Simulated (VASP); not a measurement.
# Which magnetic order does Mn3Si take?

Aim: compare collinear orders of Mn3Si. The start is a cell from a database of measured crystal structures.

Main program and level: VASP 6.6.1; PBE, spin-polarised, from parallel moments; plane waves and PAW (Mn_pv, Si), in the first sound run; inputs show where later runs differ.

### Step 1. Starting point

It takes space group Fm-3m (No. 225, cubic). Conventional cell: a = 5.722 Å, b = 5.722 Å, c = 5.722 Å, α = 90.00°, β = 90.00°, γ = 90.00°. Nearest to Mn lie 8 Mn at 2.48 Å and 6 Si at 2.86 Å. Nearest to Mn lie 4 Si at 2.48 Å and 4 Mn at 2.48 Å. Nearest to Si lie 14 Mn at 2.48 to 2.86 Å. Farther neighbours are not listed.

As a file:

```xyz
4
Lattice="0.0000 2.8610 2.8610 2.8610 0.0000 2.8610 2.8610 2.8610 0.0000" Properties=species:S:1:pos:R:3 pbc="T T T"
Mn    2.8610    2.8610    2.8610
Mn    1.4305    1.4305    1.4305
Mn    4.2915    4.2915    4.2915
Si    0.0000    0.0000    0.0000
```

### Step 2. Magnetic order, 4 atoms, start order ferro

Each run starts from other signs of the moments at the same geometry and cutoff; gentle mixing helps it keep them. Any wave vector in a name is a fraction of the reciprocal vectors of the first cell as typed.

Contents of INCAR:

```
SYSTEM = Mn3Si
PREC = Accurate
ENCUT = 350
EDIFF = 1E-06
NELM = 150
ISMEAR = -1
SIGMA = 0.1
LREAL = .FALSE.
ALGO = Normal
GGA = PE
NBANDS = 33
ISPIN = 2
MAGMOM = 3.5 3.5 3.5 0
LASPH = .TRUE.
LMAXMIX = 4
LORBIT = 11
LWAVE = .FALSE.
LCHARG = .TRUE.
KPAR = 4
AMIX = 0.2
BMIX = 1E-04
AMIX_MAG = 0.8
BMIX_MAG = 1E-04
```

Contents of POSCAR:

```
Mn3Si
1.0
    0.0000000000      2.8610000000      2.8610000000
    2.8610000000      0.0000000000      2.8610000000
    2.8610000000      2.8610000000      0.0000000000
Mn Si
3 1
Direct
    0.5000000000      0.5000000000      0.5000000000
    0.2500000000      0.2500000000      0.2500000000
    0.7500000000      0.7500000000      0.7500000000
    0.0000000000      0.0000000000      0.0000000000
```

Contents of KPOINTS:

```
Automatic mesh
0
Gamma
10 10 10
0 0 0
```

The projector-augmented-wave data sets are Mn_pv and Si (PBE family, release 64).

Started as:

```bash
$ mpirun -np 4 vasp_std
```

Output:

```text
[banner, memory and clock lines left out]
running    4 mpi-ranks, on    1 nodes
 distrk:  each k-point on    1 cores,    4 groups
 distr:  one band on    1 cores,    1 groups

 POSCAR found type information on POSCAR MnSi
 POSCAR found :  2 types and       4 ions
 LDA part: xc-table for (Slater+PW92), standard interpolation
 POSCAR, INCAR and KPOINTS ok, starting setup
 FFT: planning ... GRIDC
 FFT: planning ... GRID_SOFT
 FFT: planning ... GRID
 WAVECAR not read
 entering main loop
       N       E                     dE             d eps       ncg     rms          rms(c)
DAV:   1     0.413272479213E+03    0.41327E+03   -0.19272E+04  6444   0.131E+03
DAV:   2    -0.134370823141E+02   -0.42671E+03   -0.40597E+03  6228   0.416E+02
DAV:   3    -0.352219232464E+02   -0.21785E+02   -0.21218E+02  6988   0.109E+02
DAV:   4    -0.355588513890E+02   -0.33693E+00   -0.33617E+00  6697   0.136E+01
DAV:   5    -0.355651280000E+02   -0.62766E-02   -0.62761E-02  6879   0.190E+00    0.280E+01
DAV:   6    -0.338161584092E+02    0.17490E+01   -0.95571E+00  6859   0.359E+01    0.182E+01
DAV:   7    -0.349732701194E+02   -0.11571E+01   -0.12008E+01  6356   0.296E+01    0.181E+01
DAV:   8    -0.334177086361E+02    0.15556E+01   -0.26834E+00  6388   0.179E+01    0.583E+00
DAV:   9    -0.335137179191E+02   -0.96009E-01   -0.22015E-01  7233   0.376E+00    0.446E+00
DAV:  10    -0.335580998707E+02   -0.44382E-01   -0.27741E-01  7002   0.665E+00    0.229E+00
DAV:  11    -0.335800368507E+02   -0.21937E-01   -0.59131E-02  6533   0.218E+00    0.139E+00
DAV:  12    -0.335927225798E+02   -0.12686E-01   -0.51591E-02  7676   0.182E+00    0.113E+00
DAV:  13    -0.336017339222E+02   -0.90113E-02   -0.74246E-03  6642   0.569E-01    0.104E+00
DAV:  14    -0.336100340879E+02   -0.83002E-02   -0.54593E-03  7863   0.525E-01    0.104E+00
DAV:  15    -0.336181978626E+02   -0.81638E-02   -0.67838E-03  7378   0.574E-01    0.109E+00
DAV:  16    -0.335560887377E+02    0.62109E-01   -0.29262E-01  6754   0.421E+00    0.138E+00
DAV:  17    -0.336250164110E+02   -0.68928E-01   -0.37043E-01  6722   0.604E+00    0.116E+00
DAV:  18    -0.337048856771E+02   -0.79869E-01   -0.39808E-01  7021   0.481E+00    0.156E+00
DAV:  19    -0.336708067456E+02    0.34079E-01   -0.10037E-01  6465   0.289E+00    0.149E+00
DAV:  20    -0.336519853573E+02    0.18821E-01   -0.19200E-02  7592   0.981E-01    0.137E+00
DAV:  21    -0.335924675931E+02    0.59518E-01   -0.23615E-01  6828   0.344E+00    0.975E-01
DAV:  22    -0.334828397511E+02    0.10963E+00   -0.51839E-01  7327   0.548E+00    0.238E+00
DAV:  23    -0.334691473298E+02    0.13692E-01   -0.48588E-02  7069   0.150E+00    0.273E+00
DAV:  24    -0.334762358844E+02   -0.70886E-02   -0.20365E-03  6394   0.429E-01    0.270E+00
DAV:  25    -0.334809916290E+02   -0.47557E-02   -0.31010E-04  7861   0.179E-01    0.265E+00
DAV:  26    -0.335012728215E+02   -0.20281E-01   -0.41234E-03  7109   0.757E-01    0.239E+00
DAV:  27    -0.335368445876E+02   -0.35572E-01   -0.20254E-02  7685   0.156E+00    0.185E+00
DAV:  28    -0.335645266408E+02   -0.27682E-01   -0.27531E-02  7787   0.158E+00    0.135E+00
DAV:  29    -0.335801623043E+02   -0.15636E-01   -0.18351E-02  8153   0.109E+00    0.112E+00
DAV:  30    -0.335865963715E+02   -0.64341E-02   -0.55241E-03  7836   0.458E-01    0.104E+00
[...]
DAV:  64    -0.337407327086E+02   -0.87868E-03   -0.68042E-04  6494   0.223E-01    0.242E-01
DAV:  65    -0.337409527277E+02   -0.22002E-03   -0.15152E-04  6969   0.862E-02    0.184E-01
DAV:  66    -0.337403519508E+02    0.60078E-03   -0.51574E-04  6590   0.201E-01    0.276E-01
DAV:  67    -0.337408427925E+02   -0.49084E-03   -0.30745E-04  6463   0.152E-01    0.181E-01
DAV:  68    -0.337410244330E+02   -0.18164E-03   -0.13011E-04  6936   0.824E-02    0.126E-01
DAV:  69    -0.337411063898E+02   -0.81957E-04   -0.69184E-05  6831   0.542E-02    0.935E-02
DAV:  70    -0.337411736092E+02   -0.67219E-04   -0.11530E-04  7029   0.795E-02    0.324E-02
DAV:  71    -0.337410986415E+02    0.74968E-04   -0.14160E-04  6573   0.106E-01    0.101E-01
DAV:  72    -0.337411788978E+02   -0.80256E-04   -0.24428E-04  6595   0.131E-01    0.182E-02
DAV:  73    -0.337411800912E+02   -0.11934E-05   -0.10504E-05  5530   0.293E-02    0.185E-02
DAV:  74    -0.337411811838E+02   -0.10926E-05   -0.67580E-06  5384   0.234E-02    0.590E-03
DAV:  75    -0.337411811439E+02    0.39897E-07   -0.10811E-06  3723   0.982E-03
   1 F= -.33741181E+02 E0= -.33693325E+02  d E =-.957123E-01  mag=     1.0284
```

Elapsed: 3.2 min, on 4 MPI ranks of Intel Xeon Platinum 8375C at 2.90GHz (Ice Lake), shared host; peak memory 0.82 GiB.

The logs omit lines about the potential files and the build; timing stands in the text.

OUTCAR, selected parts (step 2):

```text
ion  position               nearest neighbor table
   1  0.500  0.500  0.500-   2 2.48   2 2.48   2 2.48   3 2.48   3 2.48   3 2.48   3 2.48   2 2.48
                             4 2.86   4 2.86   4 2.86   4 2.86   4 2.86   4 2.86
   2  0.250  0.250  0.250-   4 2.48   4 2.48   4 2.48   1 2.48   1 2.48   1 2.48   4 2.48   1 2.48
                             3 2.86   3 2.86   3 2.86   3 2.86   3 2.86   3 2.86
   3  0.750  0.750  0.750-   1 2.48   1 2.48   1 2.48   4 2.48   4 2.48   4 2.48   4 2.48   1 2.48
                             2 2.86   2 2.86   2 2.86   2 2.86   2 2.86   2 2.86
   4  0.000  0.000  0.000-   3 2.48   3 2.48   3 2.48   2 2.48   2 2.48   2 2.48   3 2.48   2 2.48
                             1 2.86   1 2.86   1 2.86   1 2.86   1 2.86   1 2.86

  LATTYP: Found a face centered cubic cell.
 ALAT       =     5.7220000000

 Subroutine GETGRP returns: Found 48 space group operations
 (whereof 48 operations were pure point group operations)

The static configuration has the point symmetry O_h .

 Found     47 irreducible k-points:

   k-points           NKPTS =     47   k-points in BZ     NKDIM =     47   number of bands    NBANDS=     33

   dimension x,y,z NGX =    28 NGY =   28 NGZ =   28
   dimension x,y,z NGXF=    56 NGYF=   56 NGZF=   56

   ENCUT  =  350.0 eV  25.72 Ry    5.07 a.u.   6.17  6.17  6.17*2*pi/ulx,y,z

   NELECT =      43.0000    total number of electrons

 k-points in reciprocal lattice and weights: Automatic mesh
   0.00000000  0.00000000  0.00000000       0.001
   0.10000000  0.00000000  0.00000000       0.008
   0.20000000  0.00000000  0.00000000       0.008
   0.30000000  0.00000000  0.00000000       0.008
   0.40000000  0.00000000  0.00000000       0.008
   0.50000000  0.00000000  0.00000000       0.004
   0.10000000  0.10000000  0.00000000       0.006
   0.20000000  0.10000000  0.00000000       0.024
   0.30000000  0.10000000  0.00000000       0.024
[...]
-0.30000000  0.40000000  0.20000000       0.024
  -0.30000000  0.50000000  0.20000000       0.012

 average (electrostatic) potential at core
       1 -64.3947       2 -64.2555       3 -64.2555       4 -78.9040

 E-fermi :  10.3322

 spin component 1
 k-point     1 :       0.0000    0.0000    0.0000
  band No.  band energies     occupation
    ...
     16       7.7147      1.00000
     17       7.7147      1.00000
     18       7.7147      1.00000
     19      10.1647      0.84223
     20      10.1648      0.84219
     21      11.0893      0.00051
     22      11.0893      0.00051
     23      11.0893      0.00051
     24      11.5704      0.00000
     25      11.5704      0.00000
    ...

 k-point     2 :       0.1000    0.0000    0.0000
  band No.  band energies     occupation
    ...
     16       7.6690      1.00000
     17       7.7095      1.00000
     18       7.7095      1.00000
     19      10.1439      0.86798
     20      10.1439      0.86794
     21      10.9105      0.00307
     22      10.9676      0.00174
     23      10.9677      0.00174
     24      11.5543      0.00000
     25      11.5543      0.00000
    ...

 k-point     3 :       0.2000    0.0000    0.0000
  band No.  band energies     occupation
    ...
     16       7.5512      1.00000
     17       7.7244      1.00000
     18       7.7244      1.00000
     19      10.0841      0.92279
     20      10.0842      0.92277
     21      10.5898      0.07071
     22      10.6899      0.02720
     23      10.6899      0.02720
     24      11.4511      0.00001
     25      11.4511      0.00001
    ...

 k-point     4 :       0.3000    0.0000    0.0000
  band No.  band energies     occupation
    ...
     16       7.6259      1.00000
     17       8.0721      1.00000
     18       8.0721      1.00000
     19       9.9842      0.97013
     20       9.9842      0.97012
     21      10.3374      0.48703
     22      10.3921      0.35455
     23      10.3921      0.35452
     24      11.2326      0.00012
     25      11.2326      0.00012
    ...

 k-point     5 :       0.4000    0.0000    0.0000
  band No.  band energies     occupation
    ...
     19       9.8720      0.99007
     20       9.8721      0.99006
     21      10.0435      0.94723
     22      10.1564      0.85296
     23      10.1564      0.85293
     24      10.9759      0.00160
     25      10.9759      0.00160
     26      11.3492      0.00004
     27      14.7590      0.00000
     28      14.7590      0.00000
    ...

 k-point     6 :       0.5000    0.0000    0.0000
  band No.  band energies     occupation
    ...
     19       9.8183      0.99417
     20       9.8578      0.99137
     21       9.8578      0.99137
     22      10.0118      0.96100
     23      10.0118      0.96099
     24      10.8557      0.00530
     25      10.8557      0.00530
     26      11.1167      0.00039
     27      14.7515      0.00000
     28      14.7515      0.00000
    ...

  Total       -2.5631949     -2.5631949     -2.5631949     -0.0000000     -0.0000000     -0.0000000
  in kB      -87.6816351    -87.6816351    -87.6816351     -0.0000000     -0.0000000     -0.0000000
  external PRESSURE =     -87.6816351 kB  Pullay stress =       0.0000000 kB

  energy-cutoff  :      350.00
  volume of cell :       46.84
      direct lattice vectors                 reciprocal lattice vectors
     0.000000000  2.861000000  2.861000000    -0.174764069  0.174764069  0.174764069
     2.861000000  0.000000000  2.861000000     0.174764069 -0.174764069  0.174764069
     2.861000000  2.861000000  0.000000000     0.174764069  0.174764069 -0.174764069

 POSITION                                       TOTAL-FORCE (eV/Angst)
 -----------------------------------------------------------------------------------
      2.86100      2.86100      2.86100         0.000000     -0.000000      0.000000
      1.43050      1.43050      1.43050         0.000000      0.000000      0.000000
      4.29150      4.29150      4.29150        -0.000000     -0.000000     -0.000000
      0.00000      0.00000      0.00000         0.000000     -0.000000      0.000000
 -----------------------------------------------------------------------------------
    total drift:                                0.000000      0.000000      0.000000

  FREE ENERGIE OF THE ION-ELECTRON SYSTEM (eV)
  ---------------------------------------------------
  free  energy   TOTEN  =       -33.7411811439 eV

  energy  without entropy=      -33.6454688817  energy(sigma->0) =      -33.69332501

 total charge
# of ion       s       p       d       tot
------------------------------------------
    1        0.372   6.345   5.077  11.794
    2        0.333   6.349   5.216  11.898
    3        0.333   6.349   5.216  11.898
    4        0.720   0.893   0.000   1.613
--------------------------------------------------
tot          1.759  19.936  15.509  37.204

 magnetization (x)
# of ion       s       p       d       tot
------------------------------------------
    1        0.028   0.029   2.584   2.640
    2       -0.009  -0.017  -0.818  -0.844
    3       -0.009  -0.017  -0.818  -0.844
    4        0.023   0.024   0.000   0.047
--------------------------------------------------
tot          0.033   0.018   0.947   0.999

[... 6 further parts left out ...]
```

The magnetic state follows from one typed start and may not be the lowest.

This step gave:

```
electronic cycles                                 : 75
electrons                                         : 43
free energy (TOTEN)                               : -33.74 eV
energy at zero smearing                           : -33.69 eV
Fermi energy                                      : 10.33 eV
moment of the cell, from the last line of the log : 1.028 μB
metallic                                          : yes
```

Spin moment in the PAW sphere by atom:

| atom | spin moment in the PAW sphere (μB) |
| --- | --- |
| Mn1 | 2.64 |
| Mn2 | -0.84 |
| Mn3 | -0.84 |
| Si4 | 0.05 |

Spin density in the ac plane of the conventional cell at fractional y = 0.000, with atoms of Mn and Si within 0.2 Å of it.

Ten even steps from '0' (0.0 e/Å³) to '9' (3.8 e/Å³), each cell a mean:
```
0000001673000000
0000000120000000
0000000000000000
0000000000000000
0000000000000000
1000000000000000
5100000000000003
9510000000000027
7300000000000016
2000000000000001
0000000000000000
0000000000000000
0000000000000000
0000000010000000
0000000351000000
0000002795100000
```
Columns run along a (5.7 Å), rows up along c (5.7 Å), edges of the conventional cell, whose origin can differ from the input's. Atoms in or near the plane, at fractional coordinates: Mn at (0.50, 0.00), Mn at (0.00, 0.50), Si at (0.00, 0.00), Si at (0.50, 0.50).

Valence density in the ac plane of the conventional cell at fractional y = 0.000, with atoms of Mn and Si within 0.2 Å of it. It is the smooth field of the valence electrons, not physical close to the nuclei.

Ten steps, logarithmic in the rise over the least value, from '0' (0 e/Å³) to '9' (15 e/Å³), each cell a mean:
```
1232236997422221
2322224665322232
2222222332222222
2222222222222222
2222222222222222
4322222332222234
8632223222222257
9842222102322369
9742222112322369
6532223223222246
3222222222222223
2222222222222222
2222222222222222
3222223443222223
2222225786322232
0232236998422221
```
Columns run along a (5.7 Å), rows up along c (5.7 Å), edges of the conventional cell, whose origin can differ from the input's. Atoms in or near the plane, at fractional coordinates: Mn at (0.50, 0.00), Mn at (0.00, 0.50), Si at (0.00, 0.00), Si at (0.50, 0.50).

The largest moment at the end is 2.64 μB, and the moments of the cell sum to 1.03 μB.

[end of part 1 of 3]

[Lines on the potential files, build, host, timing and source positions are cut from VASP's logs without a mark.]

[Logs are printed without paths, hosts, clocks, repeated set-up lines and the standing remarks that a program may print on its own settings, such as how far it seeks lower states.]

[Hosts, paths, dates, database ids (printed as entryN), source tags and the programs' standing remarks are cut or masked in the printed files.]

[Runs that stopped without an error message from VASP are left out.]

[In band tables of VASP the shares of atoms and orbitals are scaled to a sum of 1 inside the atoms' spheres.]
